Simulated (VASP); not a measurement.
# RbYO3 (Pm-3m) in VASP: a series of runs

The runs below take RbYO3 through single point, with PBEsol.

All numbers are computed with VASP 6.6.1; they aren't measurements. Logs are shortened: lines on timing, memory, paths and dates and some standing lists are left out, and cuts for length are marked.

### Step 1. The crystal as given

The structure is cubic, space group Pm-3m (No. 221). The conventional cell has a = 4.543 Å, b = 4.543 Å, c = 4.543 Å, α = 90.00°, β = 90.00°, γ = 90.00°. Around Rb (site symmetry m-3m) lie 12 O at 3.21 Å. Y (site symmetry m-3m) has 6 O at 2.27 Å as nearest neighbours. O (site symmetry 4/mmm) is surrounded by 2 Y at 2.27 Å.

The cell comes from a database or a generator and needn't be the stable form of this composition.

### Step 2. Single point, PBEsol

The input, INCAR:

```
ALGO = Normal ; EDIFF = 1E-6
ENCUT = 520 ; GGA = PS
ISIF = 2 ; ISMEAR = -1
LASPH = T ; LCHARG = T
LELF = T ; LREAL = F
LVHAR = T ; LWAVE = F
NBANDS = 27 ; NELM = 80
PREC = Accurate ; SIGMA = 0.15
```

The input, KPOINTS:

```
k-points
0
Gamma
  2 2 2
```

The input, POSCAR:

```
RbYO3
1.0
    4.5430950000      0.0000000000      0.0000000000
    0.0000000000      4.5430950000      0.0000000000
    0.0000000000      0.0000000000      4.5430950000
Rb Y O
1 1 3
Direct
    0.0000000000      0.0000000000      0.0000000000
    0.5000000000      0.5000000000      0.5000000000
    0.5000000000      0.5000000000      0.0000000000
    0.5000000000      0.0000000000      0.5000000000
    0.0000000000      0.5000000000      0.5000000000
```

Potentials or basis: VASP PAW PBE potentials, release 64 (Rb_sv, Y_sv, O).

The run is started by

```sh
> cat potpaw_PBE.64/Rb_sv/POTCAR potpaw_PBE.64/Y_sv/POTCAR potpaw_PBE.64/O/POTCAR > POTCAR
> mpirun -np 1 vasp_std > vasp.out
```

OUTCAR:

```text
EDIFF = 1E-6
   ENCUT = 520
   GGA = PS
   ISIF = 2
   ISMEAR = -1
   LASPH = T
   LREAL = F
   NELM = 80
   PREC = Accurate

 ion  position               nearest neighbor table
   1  0.000  0.000  0.000-   3 3.21   4 3.21   5 3.21   4 3.21   5 3.21   3 3.21   5 3.21   5 3.21
                             3 3.21   4 3.21   4 3.21   3 3.21   2 3.93   2 3.93   2 3.93   2 3.93
   2  0.500  0.500  0.500-   3 2.27   4 2.27   5 2.27   3 2.27   4 2.27   5 2.27   1 3.93   1 3.93
                             1 3.93   1 3.93   1 3.93   1 3.93   1 3.93   1 3.93
   3  0.500  0.500  0.000-   2 2.27   2 2.27   1 3.21   1 3.21   1 3.21   1 3.21
   4  0.500  0.000  0.500-   2 2.27   2 2.27   1 3.21   1 3.21   1 3.21   1 3.21
   5  0.000  0.500  0.500-   2 2.27   2 2.27   1 3.21   1 3.21   1 3.21   1 3.21

  LATTYP: Found a simple cubic cell.
 ALAT       =     4.5430950000

  Lattice vectors:

 A1 = (   4.5430950000,   0.0000000000,   0.0000000000)
 A2 = (   0.0000000000,   4.5430950000,   0.0000000000)
 A3 = (   0.0000000000,   0.0000000000,   4.5430950000)

Analysis of symmetry for initial positions (statically):
=====================================================================
 Subroutine PRICEL returns:
 Original cell was already a primitive cell.

 Routine SETGRP: Setting up the symmetry group for a
 simple cubic supercell.

 Subroutine GETGRP returns: Found 48 space group operations
[... 9 lines left out ...]

 Routine SETGRP: Setting up the symmetry group for a
 simple cubic supercell.

 Subroutine GETGRP returns: Found 48 space group operations
[... 11 lines left out ...]
                                     Primitive cell

  volume of cell :      93.7682

  direct lattice vectors                    reciprocal lattice vectors
     4.543095000  0.000000000  0.000000000     0.220114261  0.000000000  0.000000000
     0.000000000  4.543095000  0.000000000     0.000000000  0.220114261  0.000000000
     0.000000000  0.000000000  4.543095000     0.000000000  0.000000000  0.220114261

  length of vectors
     4.543095000  4.543095000  4.543095000     0.220114261  0.220114261  0.220114261

  position of ions in fractional coordinates (direct lattice)
     0.000000000  0.000000000  0.000000000
     0.500000000  0.500000000  0.500000000
     0.500000000  0.500000000  0.000000000
     0.500000000  0.000000000  0.500000000
     0.000000000  0.500000000  0.500000000

  ion indices of the primitive-cell ions
   primitive index   ion index
                 1           1
                 2           2
                 3           3
                 4           4
                 5           5

----------------------------------------------------------------------------------------

 KPOINTS: k-points

Automatic generation of k-mesh.
 Grid dimensions read from file:
 generate k-points for:    2    2    2

 Generating k-lattice:

  Cartesian coordinates                     Fractional coordinates (reciprocal lattice)
     0.110057131  0.000000000  0.000000000     0.500000000  0.000000000  0.000000000
     0.000000000  0.110057131  0.000000000     0.000000000  0.500000000  0.000000000
     0.000000000  0.000000000  0.110057131     0.000000000  0.000000000  0.500000000

  Length of vectors
     0.110057131  0.110057131  0.110057131

  Shift w.r.t. Gamma in fractional coordinates (k-lattice)
     0.000000000  0.000000000  0.000000000

 Subroutine IBZKPT returns following result:
 ===========================================

 Found      4 irreducible k-points:

 Following reciprocal coordinates:
            Coordinates               Weight
  0.000000  0.000000  0.000000      1.000000
  0.500000  0.000000  0.000000      3.000000
  0.500000  0.500000  0.000000      3.000000
  0.500000  0.500000  0.500000      1.000000
   k-points           NKPTS =      4   k-points in BZ     NKDIM =      4   number of bands    NBANDS=     27
   number of dos      NEDOS =    301   number of ions     NIONS =      5
   total plane-waves  NPLWV =  46656
   dimension x,y,z NGX =    36 NGY =   36 NGZ =   36
   dimension x,y,z NGXF=    72 NGYF=   72 NGZF=   72
   ions per type =               1   1   3
   NGX,Y,Z   is equivalent  to a cutoff of  13.17, 13.17, 13.17 a.u.
   NGXF,Y,Z  is equivalent  to a cutoff of  26.35, 26.35, 26.35 a.u.
 SYSTEM =  unknown system
   PREC   = accura    normal or accurate (medium, high low for compatibility)
   ISTART =      0    job   : 0-new  1-cont  2-samecut
   ICHARG =      2    charge: 1-file 2-atom 10-const
   ISPIN  =      1    spin polarized calculation?
   LNONCOLLINEAR =      F non collinear calculations
   LSORBIT =      F    spin-orbit coupling
   LASPH  =      T    aspherical Exc in radial PAW
   ENCUT  =  520.0 eV  38.22 Ry    6.18 a.u.   8.45  8.45  8.45*2*pi/ulx,y,z
   NELM   =     80;   NELMIN=  2; NELMDL= -5     # of ELM steps
   EDIFF  = 0.1E-05   stopping-criterion for ELM
   LREAL  =      F    real-space projection
   EDIFFG = 0.1E-04   stopping-criterion for IOM
   NSW    =      0    number of steps for IOM
   IBRION =     -1    ionic relax: 0-MD 1-quasi-New 2-CG
   NFREE  =      0    steps in history (QN), initial steepest desc. (CG)
   ISIF   =      2    stress and relaxation
   ISYM   =      2    0-nonsym 1-usesym 2-fastsym
   POTIM  = 0.5000    time-step for ionic-motion
   TEBEG  =    0.0;   TEEND  =   0.0 temperature during run
   PSTRESS=    0.0 pullay stress
   NELECT =      38.0000    total number of electrons
   NUPDOWN=      -1.0000    fix difference up-down
   EMIN   =  10.00;   EMAX   =-10.00  energy-range for DOS
   EFERMI =   0.00;   METHOD = LEGACY
   ISMEAR =    -1;   SIGMA  =   0.15  broadening in eV -4-tet -1-fermi 0-gaus
   EFERMI_NEDOS =   21; number of points for ismear=-14 and -15
   IALGO  =     38    algorithm
   IMIX   =      4    mixing-type and parameters
     AMIX     =   0.40;   BMIX     =  1.00
     AMIX_MAG =   1.60;   BMIX_MAG =  1.00
  volume/ion in A,a.u.               =      18.75       126.56
  Fermi-wavevector in a.u.,A,eV,Ry     =   1.211484  2.289372 19.969169  1.467693
  Thomas-Fermi vector in A             =   2.346998
   LORBIT       =      0    0 simple, 1 ext, 2 COOP (PROOUT), +10 PAW based schemes
   GGA     = PS    functional components
   LHFCALC =     F    Hartree Fock is set to
   AEXX    =    0.0000 exact exchange contribution
   IVDW    =     0    specifies the selected vdW correction
   LEPSILON=     F    determine dielectric tensor
   LRPA    =     F    only Hartree local field effects (RPA)
 non-spin polarized calculation
  energy-cutoff  :      520.00
  volume of cell :       93.77
 maximum number of plane-waves:      2560
 NGX is ok and might be reduce to    36
   NGX = 17   NGY = 17   NGZ = 17

 number of electron      38.0000015 magnetization

 Free energy of the ion-electron system (eV)
  ---------------------------------------------------
  ext. energy  EPLUGINS =         0.00000000
  ---------------------------------------------------
  free energy    TOTEN  =       -32.72569346 eV

  energy without entropy =      -32.29777023  energy(sigma->0) =      -32.51173184

 E-fermi :  -0.7967     XC(G=0):  -9.3153

 val. band max:       -0.8553037263   @ k =   0.0000   0.0000   0.0000
 cond. band min:      -0.6243811551   @ k =   0.5000   0.5000   0.0000
 fundamental gap:      0.2309225711
 Fermi energy:        -0.7967023445

 k-point     1 :       0.0000    0.0000    0.0000
  band No.  band energies     occupation
      1     -40.0572      2.00000
      2     -24.7400      2.00000
      3     -20.2185      2.00000
      4     -20.2185      2.00000
      5     -20.2185      2.00000
      6     -16.3308      2.00000
[... 19 lines left out ...]
     26       6.6102      0.00000
     27       8.2999      0.00000

 k-point     2 :       0.5000    0.0000    0.0000
  band No.  band energies     occupation
      1     -40.0542      2.00000
      2     -24.7325      2.00000
      3     -20.6419      2.00000
      4     -20.2129      2.00000
      5     -20.2129      2.00000
      6     -16.2947      2.00000
[... 19 lines left out ...]
     26       7.8355      0.00000
     27       8.0009      0.00000

 k-point     3 :       0.5000    0.5000    0.0000
  band No.  band energies     occupation
      1     -40.0512      2.00000
      2     -24.7233      2.00000
      3     -20.6418      2.00000
      4     -20.6418      2.00000
      5     -20.2077      2.00000
      6     -16.1871      2.00000
[... 19 lines left out ...]
     26       9.3066      0.00000
     27       9.3067      0.00000

 k-point     4 :       0.5000    0.5000    0.5000
  band No.  band energies     occupation
      1     -40.0483      2.00000
      2     -24.7166      2.00000
      3     -20.6342      2.00000
      4     -20.6342      2.00000
      5     -20.6342      2.00000
      6     -15.2364      2.00000
[... 19 lines left out ...]
     26       7.4641      0.00000
     27       8.8795      0.00000

------------------------ aborting loop because EDIFF is reached ----------------------------------------

  FORCE on cell =-STRESS in cart. coord.  units (eV):
  Direction    XX          YY          ZZ          XY          YZ          ZX
  --------------------------------------------------------------------------------------
  -------------------------------------------------------------------------------------
  Total       -3.0060606     -3.0060606     -3.0060606      0.0000000      0.0000000     -0.0000000
  in kB      -51.3632929    -51.3632929    -51.3632929      0.0000000      0.0000000     -0.0000000
  external PRESSURE =     -51.3632929 kB  Pullay stress =       0.0000000 kB

 VOLUME and BASIS-vectors are now :
 -----------------------------------------------------------------------------
  energy-cutoff  :      520.00
  volume of cell :       93.77
      direct lattice vectors                 reciprocal lattice vectors
     4.543095000  0.000000000  0.000000000     0.220114261  0.000000000  0.000000000
     0.000000000  4.543095000  0.000000000     0.000000000  0.220114261  0.000000000
     0.000000000  0.000000000  4.543095000     0.000000000  0.000000000  0.220114261

 POSITION                                       TOTAL-FORCE (eV/Angst)
 -----------------------------------------------------------------------------------
      0.00000      0.00000      0.00000         0.000000      0.000000      0.000000
      2.27155      2.27155      2.27155         0.000000      0.000000      0.000000
      2.27155      2.27155      0.00000         0.000000      0.000000      0.000000
      2.27155      0.00000      2.27155         0.000000      0.000000      0.000000
      0.00000      2.27155      2.27155         0.000000      0.000000      0.000000
 -----------------------------------------------------------------------------------
    total drift:                                0.000000      0.000000      0.000000

  FREE ENERGIE OF THE ION-ELECTRON SYSTEM (eV)
  ---------------------------------------------------
  free  energy   TOTEN  =       -32.7256934579 eV

  energy  without entropy=      -32.2977702263  energy(sigma->0) =      -32.51173184
```

It took 12 s on 1 thread of Intel Xeon Platinum 8488C (Sapphire Rapids), shared host; peak memory 0.21 GiB.

What came out:

```yaml
Free_energy: -32.7257 eV
Pressure: -5.1 GPa
Band_gap_on_the_k_mesh: none (metal or under the smearing width)
```

Caveat: the k mesh is coarse (spacing up to 0.69 Å⁻¹), so the values aren't converged; the PAW data sets were made with another functional, which shifts forces and pressure a little.

[end of part 1 of 2]
